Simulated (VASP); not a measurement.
# Pa (I4/mmm) in VASP: a series of runs, part 2 of 2

VASP 6.6.1. Earlier steps stand in the parts before.

## (3) Single point, PBE (volume scaled by 0.96)

File INCAR:

```
SYSTEM = Pa
PREC = Accurate
ENCUT = 520
EDIFF = 1E-6
ISMEAR = -1
SIGMA = 0.05
LREAL = .FALSE.
LASPH = .TRUE.
NELM = 100
ALGO = Normal
ISIF = 2
LWAVE = .FALSE.
LCHARG = .FALSE.
GGA = PE
NBANDS = 12
```

File KPOINTS:

```
Automatic mesh
0
G
  11 11 11
  0 0 0
```

File POSCAR:

```
Pa
1.0
   -1.9359764783      1.9359764783      1.5971189393
    1.9359764783     -1.9359764783      1.5971189393
    1.9359764783      1.9359764783     -1.5971189393
Pa
1
Direct
    0.0000000000      0.0000000000      0.0000000000
```

Potentials or basis: VASP PAW PBE potentials, release 64 (Pa).

Launch:

```
$ cat potpaw_PBE.64/Pa/POTCAR > POTCAR
$ mpirun -np 1 vasp_std > vasp.out
```

Run time: 12 s. Hardware: 1 thread of Intel Xeon 6975P-C (Granite Rapids), shared host; peak memory 0.18 GiB.

It converged, with:

- Free energy: -9.3957 eV
- Pressure: 3.6 GPa
- Band gap on the k mesh: none (metal or under the smearing width)

Stress tensor (GPa, compression positive):
```
4.61 0.00 0.00
0.00 4.61 0.00
0.00 0.00 1.70
```

Levels at points of the mesh, in eV from the Fermi level:
```tsv
k point	band 3	band 4	band 5	band 6	band 7	band 8	band 9	band 10	band 11	band 12
(0.00, 0.00, 0.00)	-16.41	-15.92	-4.59	-0.42	-0.42	-0.19	0.60	2.01	2.01	2.83
```

Caveat: spin-orbit coupling is left out, which moves the levels of the heavy elements.

## (4) Single point, PBE (volume scaled by 0.98)

File INCAR:

```
SYSTEM = Pa
PREC = Accurate
ENCUT = 520
EDIFF = 1E-7
ISMEAR = -1
SIGMA = 0.05
LREAL = .False.
LASPH = .True.
NELM = 80
ALGO = Normal
ISIF = 2
LWAVE = .False.
LCHARG = .False.
GGA = PE
NBANDS = 12
```

File KPOINTS:

```
regular mesh
0
Gamma
  11 11 11
  0 0 0
```

File POSCAR:

```
Pa
1.0
   -1.9493284622      1.9493284622      1.6081339008
    1.9493284622     -1.9493284622      1.6081339008
    1.9493284622      1.9493284622     -1.6081339008
Pa
1
Direct
    0.0000000000      0.0000000000      0.0000000000
```

Potentials or basis: VASP PAW PBE potentials, release 64 (Pa).

Launch:

```
$ cat potpaw_PBE.64/Pa/POTCAR > POTCAR
$ mpirun -np 1 vasp_std > vasp.out
```

OUTCAR:

```text
SYSTEM = Pa
   PREC = Accurate
   ENCUT = 520
   EDIFF = 1E-7
   ISMEAR = -1
   LREAL = .False.
   LASPH = .True.
   NELM = 80
   ISIF = 2
   GGA = PE

 ion  position               nearest neighbor table
   1  0.000  0.000  0.000-

  LATTYP: Found a body centered tetragonal cell.
 ALAT       =     3.8986569244
 C/A-ratio  =     0.8249681529

  Lattice vectors:

 A1 = (  -1.9493284622,   1.9493284622,   1.6081339008)
 A2 = (   1.9493284622,  -1.9493284622,   1.6081339008)
[... 540 lines left out ...]

 [... further k-points ...]

------------------------ aborting loop because EDIFF is reached ----------------------------------------

  FORCE on cell =-STRESS in cart. coord.  units (eV):
  Direction    XX          YY          ZZ          XY          YZ          ZX
  --------------------------------------------------------------------------------------
  -------------------------------------------------------------------------------------
  Total        0.3572601      0.3572601     -0.0627407      0.0000000      0.0000000      0.0000000
  in kB       23.4176265     23.4176265     -4.1125141      0.0000000      0.0000000      0.0000000
  external PRESSURE =      14.2409130 kB  Pullay stress =       0.0000000 kB

 VOLUME and BASIS-vectors are now :
 -----------------------------------------------------------------------------
  energy-cutoff  :      520.00
  volume of cell :       24.44
      direct lattice vectors                 reciprocal lattice vectors
    -1.949328462  1.949328462  1.608133901     0.000000000  0.256498589  0.310919383
     1.949328462 -1.949328462  1.608133901     0.256498589  0.000000000  0.310919383
     1.949328462  1.949328462 -1.608133901     0.256498589  0.256498589  0.000000000

 POSITION                                       TOTAL-FORCE (eV/Angst)
 -----------------------------------------------------------------------------------
      0.00000      0.00000      0.00000         0.000000      0.000000      0.000000
 -----------------------------------------------------------------------------------
    total drift:                                0.000000      0.000000      0.000000

  FREE ENERGIE OF THE ION-ELECTRON SYSTEM (eV)
  ---------------------------------------------------
  free  energy   TOTEN  =        -9.4036556275 eV

  energy  without entropy=       -9.3837532750  energy(sigma->0) =       -9.39370445
```

stdout:

```text
POSCAR found type information on POSCAR Pa
 POSCAR found :  1 types and       1 ions
 scaLAPACK will be used
 LDA part: xc-table for (Slater+PW92), standard interpolation
 POSCAR, INCAR and KPOINTS ok, starting setup
 FFT: planning ... GRIDC
 FFT: planning ... GRID_SOFT
 FFT: planning ... GRID
 WAVECAR not read
 entering main loop
```

It took 12 s on 1 thread of Intel Xeon 6975P-C (Granite Rapids), shared host; peak memory 0.17 GiB.

What came out:

| Quantity | Value |
| --- | --- |
| Free energy | -9.4037 eV |
| Pressure | 1.4 GPa |
| Band gap on the k mesh | none (metal or under the smearing width) |

Caveat: spin-orbit coupling is left out, which moves the levels of the heavy elements.

## (5) Single point, PBE

File INCAR:

```
SYSTEM = Pa
PREC = Accurate ; ENCUT = 520
EDIFF = 1E-7 ; ISMEAR = -1
SIGMA = 0.03 ; LREAL = .FALSE.
LASPH = .TRUE. ; NELM = 100
ALGO = Normal ; ISIF = 2
LWAVE = .FALSE. ; LCHARG = .TRUE.
GGA = PE ; LELF = .TRUE.
LVHAR = .TRUE. ; NBANDS = 12
```

File KPOINTS:

```
Automatic mesh
0
G
  7 7 7
  0 0 0
```

File POSCAR:

```
Pa
1.0
   -1.9625000000      1.9625000000      1.6190000000
    1.9625000000     -1.9625000000      1.6190000000
    1.9625000000      1.9625000000     -1.6190000000
Pa
1
Direct
    0.0000000000      0.0000000000      0.0000000000
```

Launch:

```
$ cat potpaw_PBE.64/Pa/POTCAR > POTCAR
$ mpirun -np 1 vasp_std > vasp.out
```

Wall time 5.9 s (1 thread of Intel Xeon 6975P-C (Granite Rapids), shared host); peak memory 0.15 GiB.

It converged, with:

| Item | Value |
| --- | --- |
| Free energy | -9.4101 eV |
| Pressure | -1.9 GPa |
| Band gap on the k mesh | none (metal or under the smearing width) |

Stress tensor (GPa, compression positive):
```
-0.89  0.00  0.00
 0.00 -0.89  0.00
 0.00  0.00 -3.80
```

Levels at points of the mesh, in eV from the Fermi level:
| k point | band 2 | band 3 | band 4 | band 5 | band 6 | band 7 | band 8 | band 9 | band 10 | band 11 |
| --- | --- | --- | --- | --- | --- | --- | --- | --- | --- | --- |
| (0.00, 0.00, 0.00) | -16.70 | -16.70 | -16.29 | -4.77 | -0.46 | -0.46 | -0.25 | 0.51 | 1.80 | 1.80 |

Caveat: spin-orbit coupling is left out, which moves the levels of the heavy elements.

## (6) Single point, PBE (volume scaled by 0.98)

File INCAR:

```
ALGO = Fast
EDIFF = 1E-7
ENCUT = 520
GGA = PE
ISIF = 2
ISMEAR = -1
LASPH = T
LCHARG = F
LREAL = F
LWAVE = F
NBANDS = 12
NELM = 100
PREC = Accurate
SIGMA = 0.05
```

File KPOINTS:

```
k-points
0
Gamma
  11 11 11
```

File POSCAR:

```
Pa
1.0
   -1.9493284622      1.9493284622      1.6081339008
    1.9493284622     -1.9493284622      1.6081339008
    1.9493284622      1.9493284622     -1.6081339008
Pa
1
Direct
    0.0000000000      0.0000000000      0.0000000000
```

Potentials or basis: VASP PAW PBE potentials, release 64 (Pa).

Launch:

```
$ cat potpaw_PBE.64/Pa/POTCAR > POTCAR
$ mpirun -np 1 vasp_std > vasp.out
```

OUTCAR:

```text
EDIFF = 1E-7
   ENCUT = 520
   GGA = PE
   ISIF = 2
   ISMEAR = -1
   LASPH = T
   LREAL = F
   NELM = 100
   PREC = Accurate

 ion  position               nearest neighbor table
   1  0.000  0.000  0.000-

  LATTYP: Found a body centered tetragonal cell.
 ALAT       =     3.8986569244
 C/A-ratio  =     0.8249681529

  Lattice vectors:

 A1 = (  -1.9493284622,   1.9493284622,   1.6081339008)
 A2 = (   1.9493284622,  -1.9493284622,   1.6081339008)
 A3 = (   1.9493284622,   1.9493284622,  -1.6081339008)
[... 539 lines left out ...]
     12      15.2867      0.00000

 [... further k-points ...]

------------------------ aborting loop because EDIFF is reached ----------------------------------------

  FORCE on cell =-STRESS in cart. coord.  units (eV):
  Direction    XX          YY          ZZ          XY          YZ          ZX
  --------------------------------------------------------------------------------------
  -------------------------------------------------------------------------------------
  Total        0.3658664      0.3658664     -0.0550552      0.0000000      0.0000000      0.0000000
  in kB       23.9817474     23.9817474     -3.6087495      0.0000000      0.0000000      0.0000000
  external PRESSURE =      14.7849151 kB  Pullay stress =       0.0000000 kB

 VOLUME and BASIS-vectors are now :
 -----------------------------------------------------------------------------
  energy-cutoff  :      520.00
  volume of cell :       24.44
      direct lattice vectors                 reciprocal lattice vectors
    -1.949328462  1.949328462  1.608133901     0.000000000  0.256498589  0.310919383
     1.949328462 -1.949328462  1.608133901     0.256498589  0.000000000  0.310919383
     1.949328462  1.949328462 -1.608133901     0.256498589  0.256498589  0.000000000

 POSITION                                       TOTAL-FORCE (eV/Angst)
 -----------------------------------------------------------------------------------
      0.00000      0.00000      0.00000        -0.000000     -0.000000      0.000000
 -----------------------------------------------------------------------------------
    total drift:                                0.000000     -0.000000     -0.000000

  FREE ENERGIE OF THE ION-ELECTRON SYSTEM (eV)
  ---------------------------------------------------
  free  energy   TOTEN  =        -9.4036556547 eV

  energy  without entropy=       -9.3837502453  energy(sigma->0) =       -9.39370295
```

stdout:

```text
POSCAR found type information on POSCAR Pa
 POSCAR found :  1 types and       1 ions
 scaLAPACK will be used
 LDA part: xc-table for (Slater+PW92), standard interpolation
 POSCAR, INCAR and KPOINTS ok, starting setup
 FFT: planning ... GRIDC
 FFT: planning ... GRID_SOFT
 FFT: planning ... GRID
 WAVECAR not read
 entering main loop
WARNING in EDDRMM: call to ZHEGV failed, returncode =   6  3     12
WARNING in EDDRMM: call to ZHEGV failed, returncode =   6  3      8
WARNING in EDDRMM: call to ZHEGV failed, returncode =   8  4      8
WARNING in EDDRMM: call to ZHEGV failed, returncode =   8  4      8
```

Run time: 69 s. Hardware: 1 thread of AMD EPYC 9R45 (Zen 5), shared host; peak memory 0.15 GiB.

What came out:

| Property | Result |
| --- | --- |
| Free energy | -9.4037 eV |
| Pressure | 1.5 GPa |
| Band gap on the k mesh | none (metal or under the smearing width) |

Caveat: spin-orbit coupling is left out, which moves the levels of the heavy elements.

## (7) Summary

| cell | k mesh | smearing | gap on the mesh (eV) | pressure (GPa) |
| --- | --- | --- | --- | --- |
| as given | 8 × 8 × 8 | fermi-dirac 0.02 eV | none | -1.1 |
| volume scaled by 0.96 | 11 × 11 × 11 | fermi-dirac 0.05 eV | none | 3.6 |
| volume scaled by 0.98 | 11 × 11 × 11 | fermi-dirac 0.05 eV | none | 1.5 |
| as given | 7 × 7 × 7 | fermi-dirac 0.03 eV | none | -1.9 |

Alike in all rows: task single point; level PBE; potentials or basis VASP PAW PBE potentials, release 64 (Pa); no spin polarisation; cutoff (eV) 520.

Caveats: spin-orbit coupling is left out, which moves the levels of the heavy elements.

Absolute energies hang on the potentials; compare differences alone.
